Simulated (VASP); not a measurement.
# TaCo3 (Pm-3m) in VASP: single point with PBEsol

Aim: the single point of TaCo3 with PBEsol.

All numbers are computed with VASP 6.6.1; they aren't measurements. Logs are shortened: lines on timing, memory, paths and dates and some standing lists are left out, and cuts for length are marked.

## 1. The cell of the first run

Symmetry: Pm-3m, No. 221, cubic system. Conventional cell: a = 3.670 Å, b = 3.670 Å, c = 3.670 Å, α = 90.00°, β = 90.00°, γ = 90.00°. Within 3.4 Å of Ta (site symmetry m-3m) lie 12 Co at 2.60 Å. Within 3.4 Å of Co (site symmetry 4/mmm) lie 4 Ta at 2.60 Å and 8 Co at 2.60 Å.

## 2. Single point, PBEsol

INCAR

```
ALGO = Normal
EDIFF = 1E-6
ENCUT = 600
GGA = PS
GGA_COMPAT = F
ISIF = 2
ISMEAR = 0
LASPH = T
LCHARG = F
LREAL = F
LWAVE = F
NBANDS = 27
NELM = 120
PREC = Accurate
SIGMA = 0.1
```

KPOINTS

```
k-points
0
Gamma
  12 12 12
```

POSCAR

```
TaCo3
1.0
    3.6700000000      0.0000000000      0.0000000000
    0.0000000000      3.6700000000      0.0000000000
    0.0000000000      0.0000000000      3.6700000000
Ta Co
1 3
Direct
    0.0000000000      0.0000000000      0.0000000000
    0.0000000000      0.5000000000      0.5000000000
    0.5000000000      0.0000000000      0.5000000000
    0.5000000000      0.5000000000      0.0000000000
```

Potentials or basis: VASP PAW PBE potentials, release 64 (Ta_pv, Co).

Launch:

```bash
> cat potpaw_PBE.64/Ta_pv/POTCAR potpaw_PBE.64/Co/POTCAR > POTCAR
> mpirun -np 1 vasp_std > vasp.out
```

OUTCAR:

```text
EDIFF = 1E-6
   ENCUT = 600
   GGA = PS
   ISIF = 2
   ISMEAR = 0
   LASPH = T
   LREAL = F
   NELM = 120
   PREC = Accurate

 ion  position               nearest neighbor table
   1  0.000  0.000  0.000-   2 2.60   3 2.60   4 2.60   2 2.60   3 2.60   2 2.60   4 2.60   2 2.60
                             3 2.60   4 2.60   3 2.60   4 2.60
   2  0.000  0.500  0.500-   1 2.60   3 2.60   4 2.60   1 2.60   4 2.60   1 2.60   3 2.60   1 2.60
                             3 2.60   4 2.60   4 2.60   3 2.60
   3  0.500  0.000  0.500-   1 2.60   2 2.60   4 2.60   1 2.60   4 2.60   2 2.60   4 2.60   4 2.60
                             1 2.60   2 2.60   1 2.60   2 2.60
   4  0.500  0.500  0.000-   1 2.60   2 2.60   3 2.60   2 2.60   3 2.60   1 2.60   3 2.60   3 2.60
                             1 2.60   2 2.60   2 2.60   1 2.60

  LATTYP: Found a simple cubic cell.
 ALAT       =     3.6700000000

  Lattice vectors:

 A1 = (   3.6700000000,   0.0000000000,   0.0000000000)
 A2 = (   0.0000000000,   3.6700000000,   0.0000000000)
 A3 = (   0.0000000000,   0.0000000000,   3.6700000000)

Analysis of symmetry for initial positions (statically):
=====================================================================
 Subroutine PRICEL returns:
 Original cell was already a primitive cell.

 Routine SETGRP: Setting up the symmetry group for a
 simple cubic supercell.

 Subroutine GETGRP returns: Found 48 space group operations
 (whereof 48 operations were pure point group operations)
 out of a pool of 48 trial point group operations.

The static configuration has the point symmetry O_h .

Analysis of symmetry for dynamics (positions and initial velocities):
=====================================================================
 Subroutine PRICEL returns:
 Original cell was already a primitive cell.

 Routine SETGRP: Setting up the symmetry group for a
 simple cubic supercell.

 Subroutine GETGRP returns: Found 48 space group operations
 (whereof 48 operations were pure point group operations)
 out of a pool of 48 trial point group operations.

The dynamic configuration has the point symmetry O_h .

 Subroutine INISYM returns: Found 48 space group operations
 (whereof 48 operations are pure point group operations),
 and found     1 'primitive' translations

----------------------------------------------------------------------------------------

                                     Primitive cell

  volume of cell :      49.4309

  direct lattice vectors                    reciprocal lattice vectors
     3.670000000  0.000000000  0.000000000     0.272479564  0.000000000  0.000000000
     0.000000000  3.670000000  0.000000000     0.000000000  0.272479564  0.000000000
     0.000000000  0.000000000  3.670000000     0.000000000  0.000000000  0.272479564

  length of vectors
     3.670000000  3.670000000  3.670000000     0.272479564  0.272479564  0.272479564

  position of ions in fractional coordinates (direct lattice)
     0.000000000  0.000000000  0.000000000
     0.000000000  0.500000000  0.500000000
     0.500000000  0.000000000  0.500000000
     0.500000000  0.500000000  0.000000000

  ion indices of the primitive-cell ions
   primitive index   ion index
                 1           1
                 2           2
                 3           3
                 4           4

----------------------------------------------------------------------------------------

 KPOINTS: k-points

Automatic generation of k-mesh.
 Grid dimensions read from file:
 generate k-points for:   12   12   12

 Generating k-lattice:

  Cartesian coordinates                     Fractional coordinates (reciprocal lattice)
     0.022706630  0.000000000  0.000000000     0.083333333  0.000000000  0.000000000
     0.000000000  0.022706630  0.000000000     0.000000000  0.083333333  0.000000000
     0.000000000  0.000000000  0.022706630     0.000000000  0.000000000  0.083333333

  Length of vectors
     0.022706630  0.022706630  0.022706630

  Shift w.r.t. Gamma in fractional coordinates (k-lattice)
     0.000000000  0.000000000  0.000000000

 Subroutine IBZKPT returns following result:
 ===========================================

 Found     84 irreducible k-points:

 Following reciprocal coordinates:
            Coordinates               Weight
  0.000000  0.000000  0.000000      1.000000
  0.083333  0.000000  0.000000      6.000000
  0.166667  0.000000  0.000000      6.000000
  0.250000  0.000000  0.000000      6.000000
  0.333333  0.000000  0.000000      6.000000
  0.416667  0.000000  0.000000      6.000000
[... 16 lines left out ...]
  0.333333  0.333333  0.000000     12.000000
  0.416667  0.333333  0.000000     24.000000
 [... further k-points ...]
   k-points           NKPTS =     84   k-points in BZ     NKDIM =     84   number of bands    NBANDS=     27
   number of dos      NEDOS =    301   number of ions     NIONS =      4
   total plane-waves  NPLWV =  27000
   dimension x,y,z NGX =    30 NGY =   30 NGZ =   30
   dimension x,y,z NGXF=    60 NGYF=   60 NGZF=   60
   ions per type =               1   3
   NGX,Y,Z   is equivalent  to a cutoff of  13.59, 13.59, 13.59 a.u.
   NGXF,Y,Z  is equivalent  to a cutoff of  27.18, 27.18, 27.18 a.u.
 SYSTEM =  unknown system
   PREC   = accura    normal or accurate (medium, high low for compatibility)
   ISTART =      0    job   : 0-new  1-cont  2-samecut
   ICHARG =      2    charge: 1-file 2-atom 10-const
   ISPIN  =      1    spin polarized calculation?
   LNONCOLLINEAR =      F non collinear calculations
   LSORBIT =      F    spin-orbit coupling
   LASPH  =      T    aspherical Exc in radial PAW
   ENCUT  =  600.0 eV  44.10 Ry    6.64 a.u.   7.33  7.33  7.33*2*pi/ulx,y,z
   NELM   =    120;   NELMIN=  2; NELMDL= -5     # of ELM steps
   EDIFF  = 0.1E-05   stopping-criterion for ELM
   LREAL  =      F    real-space projection
   EDIFFG = 0.1E-04   stopping-criterion for IOM
   NSW    =      0    number of steps for IOM
   IBRION =     -1    ionic relax: 0-MD 1-quasi-New 2-CG
   NFREE  =      0    steps in history (QN), initial steepest desc. (CG)
   ISIF   =      2    stress and relaxation
   ISYM   =      2    0-nonsym 1-usesym 2-fastsym
   POTIM  = 0.5000    time-step for ionic-motion
   TEBEG  =    0.0;   TEEND  =   0.0 temperature during run
   PSTRESS=    0.0 pullay stress
   NELECT =      38.0000    total number of electrons
   NUPDOWN=      -1.0000    fix difference up-down
   EMIN   =  10.00;   EMAX   =-10.00  energy-range for DOS
   EFERMI =   0.00;   METHOD = LEGACY
   ISMEAR =     0;   SIGMA  =   0.10  broadening in eV -4-tet -1-fermi 0-gaus
   EFERMI_NEDOS =   21; number of points for ismear=-14 and -15
   IALGO  =     38    algorithm
   IMIX   =      4    mixing-type and parameters
     AMIX     =   0.40;   BMIX     =  1.00
     AMIX_MAG =   1.60;   BMIX_MAG =  1.00
  volume/ion in A,a.u.               =      12.36        83.39
  Fermi-wavevector in a.u.,A,eV,Ry     =   1.499696  2.834015 30.600711  2.249089
  Thomas-Fermi vector in A             =   2.611293
   LORBIT       =      0    0 simple, 1 ext, 2 COOP (PROOUT), +10 PAW based schemes
   GGA     = PS    functional components
   LHFCALC =     F    Hartree Fock is set to
   AEXX    =    0.0000 exact exchange contribution
   IVDW    =     0    specifies the selected vdW correction
   LEPSILON=     F    determine dielectric tensor
   LRPA    =     F    only Hartree local field effects (RPA)
 non-spin polarized calculation
 Gauss-broadening in eV      SIGMA  =   0.10
  energy-cutoff  :      600.00
  volume of cell :       49.43
 maximum number of plane-waves:      1675
 NGX is ok and might be reduce to    30
   NGX = 15   NGY = 15   NGZ = 15

 number of electron      38.0000028 magnetization

 Free energy of the ion-electron system (eV)
  ---------------------------------------------------
  ext. energy  EPLUGINS =         0.00000000
  ---------------------------------------------------
  free energy    TOTEN  =       -36.70306593 eV

  energy without entropy =      -36.68390227  energy(sigma->0) =      -36.69348410

 E-fermi :   8.5652     XC(G=0): -13.4088

 val. band max:        8.5651053677   @ k =   0.1667   0.0833   0.0833
 cond. band min:       8.5741485664   @ k =   0.4167   0.4167   0.4167
 fundamental gap:      0.0090431987
 Fermi energy:         8.5651722783

 k-point     1 :       0.0000    0.0000    0.0000
  band No.  band energies     occupation
      1     -25.6940      2.00000
      2     -25.6940      2.00000
      3     -25.6940      2.00000
      4      -0.0520      2.00000
      5       3.6592      2.00000
      6       3.6592      2.00000
[... 19 lines left out ...]
     26      12.8310      0.00000
     27      12.8310      0.00000

 k-point     2 :       0.0833    0.0000    0.0000
  band No.  band energies     occupation
      1     -25.6996      2.00000
      2     -25.6941      2.00000
      3     -25.6941      2.00000
      4       0.0470      2.00000
      5       3.7165      2.00000
      6       3.7178      2.00000
[... 19 lines left out ...]
     26      13.1797      0.00000
     27      13.1797      0.00000

 k-point     3 :       0.1667    0.0000    0.0000
  band No.  band energies     occupation
      1     -25.7151      2.00000
      2     -25.6945      2.00000
      3     -25.6945      2.00000
      4       0.3378      2.00000
      5       3.8689      2.00000
      6       3.8818      2.00000
[... 19 lines left out ...]
     26      13.9123      0.00000
     27      13.9123      0.00000

 k-point     4 :       0.2500    0.0000    0.0000
  band No.  band energies     occupation
      1     -25.7362      2.00000
      2     -25.6951      2.00000
      3     -25.6951      2.00000
      4       0.8007      2.00000
      5       4.0219      2.00000
      6       4.1326      2.00000
[... 19 lines left out ...]
     26      14.7939      0.00000
     27      14.7939      0.00000

 k-point     5 :       0.3333    0.0000    0.0000
  band No.  band energies     occupation
      1     -25.7571      2.00000
      2     -25.6956      2.00000
      3     -25.6956      2.00000
      4       1.3992      2.00000
      5       4.0071      2.00000
      6       4.4233      2.00000
[... 19 lines left out ...]
     26      15.7370      0.00000
     27      15.7370      0.00000

 k-point     6 :       0.4167    0.0000    0.0000
  band No.  band energies     occupation
      1     -25.7724      2.00000
      2     -25.6960      2.00000
      3     -25.6960      2.00000
      4       2.0583      2.00000
      5       3.7064      2.00000
      6       4.6741      2.00000
[... 444 lines left out ...]
      1     -25.7660      2.00000
      2     -25.7304      2.00000
      3     -25.6968      2.00000
      4       2.7952      2.00000
      5       4.1744      2.00000
      6       5.1769      2.00000
[... 19 lines left out ...]
     26      14.4259      0.00000
     27      16.0065      0.00000

 k-point    22 :       0.5000    0.2500    0.0000
  band No.  band energies     occupation
      1     -25.7709      2.00000
      2     -25.7301      2.00000
      3     -25.6969      2.00000
      4       3.2857      2.00000
      5       3.7629      2.00000
      6       5.3481      2.00000
[... 19 lines left out ...]
     26      14.7126      0.00000
     27      15.6225      0.00000

 k-point    23 :       0.3333    0.3333    0.0000
  band No.  band energies     occupation
      1     -25.7525      2.00000
      2     -25.7466      2.00000
      3     -25.6969      2.00000
      4       2.6820      2.00000
      5       4.6772      2.00000
      6       5.0804      2.00000
[... 19 lines left out ...]
     26      13.7229      0.00000
     27      15.8993      0.00000

 k-point    24 :       0.4167    0.3333    0.0000
  band No.  band energies     occupation
      1     -25.7628      2.00000
      2     -25.7475      2.00000
      3     -25.6972      2.00000
      4       3.2801      2.00000
      5       4.4418      2.00000
      6       5.3220      2.00000
[... 19 lines left out ...]
     26      13.8204      0.00000
     27      15.2610      0.00000

 [... further k-points ...]

------------------------ aborting loop because EDIFF is reached ----------------------------------------

  FORCE on cell =-STRESS in cart. coord.  units (eV):
  Direction    XX          YY          ZZ          XY          YZ          ZX
  --------------------------------------------------------------------------------------
  -------------------------------------------------------------------------------------
  Total       -4.9462005     -4.9462005     -4.9462005     -0.0000000     -0.0000000      0.0000000
  in kB     -160.3186708   -160.3186708   -160.3186708     -0.0000000     -0.0000000      0.0000000
  external PRESSURE =    -160.3186708 kB  Pullay stress =       0.0000000 kB

 VOLUME and BASIS-vectors are now :
 -----------------------------------------------------------------------------
  energy-cutoff  :      600.00
  volume of cell :       49.43
      direct lattice vectors                 reciprocal lattice vectors
     3.670000000  0.000000000  0.000000000     0.272479564  0.000000000  0.000000000
     0.000000000  3.670000000  0.000000000     0.000000000  0.272479564  0.000000000
     0.000000000  0.000000000  3.670000000     0.000000000  0.000000000  0.272479564

 POSITION                                       TOTAL-FORCE (eV/Angst)
 -----------------------------------------------------------------------------------
      0.00000      0.00000      0.00000         0.000000      0.000000      0.000000
      0.00000      1.83500      1.83500         0.000000      0.000000      0.000000
      1.83500      0.00000      1.83500         0.000000      0.000000      0.000000
      1.83500      1.83500      0.00000         0.000000      0.000000      0.000000
 -----------------------------------------------------------------------------------
    total drift:                                0.000000      0.000000     -0.000000

  FREE ENERGIE OF THE ION-ELECTRON SYSTEM (eV)
  ---------------------------------------------------
  free  energy   TOTEN  =       -36.7030659340 eV

  energy  without entropy=      -36.6839022695  energy(sigma->0) =      -36.69348410
```

Wall time 1.7 min (1 thread of Intel Xeon 8481C, shared host); peak memory 0.26 GiB.

Results:

| Property | Result |
| --- | --- |
| Free energy | -36.7031 eV |
| Pressure | -16.0 GPa |
| Band gap on the k mesh | zero (bands 19 and 20 overlap by 0.93 eV) |

Levels at points of the mesh, in eV from the Fermi level:
```tsv
k point	band 17	band 18	band 19	band 20	band 21	band 22
(0.00, 0.00, 0.00)	0.48	0.48	0.48	2.50	2.50	2.97
(0.50, 0.00, 0.00)	-0.72	-0.69	-0.05	0.48	0.83	0.83
(0.50, 0.50, 0.00)	-0.84	-0.84	-0.63	-0.45	1.53	1.53
(0.50, 0.50, 0.50)	0.27	0.27	0.27	0.66	0.66	0.66
```

Caveat: the cell stands under tension; the PAW data sets were made with another functional, which shifts forces and pressure a little; spin-orbit coupling is left out, which moves the levels of the heavy elements; the run has no spin polarisation.
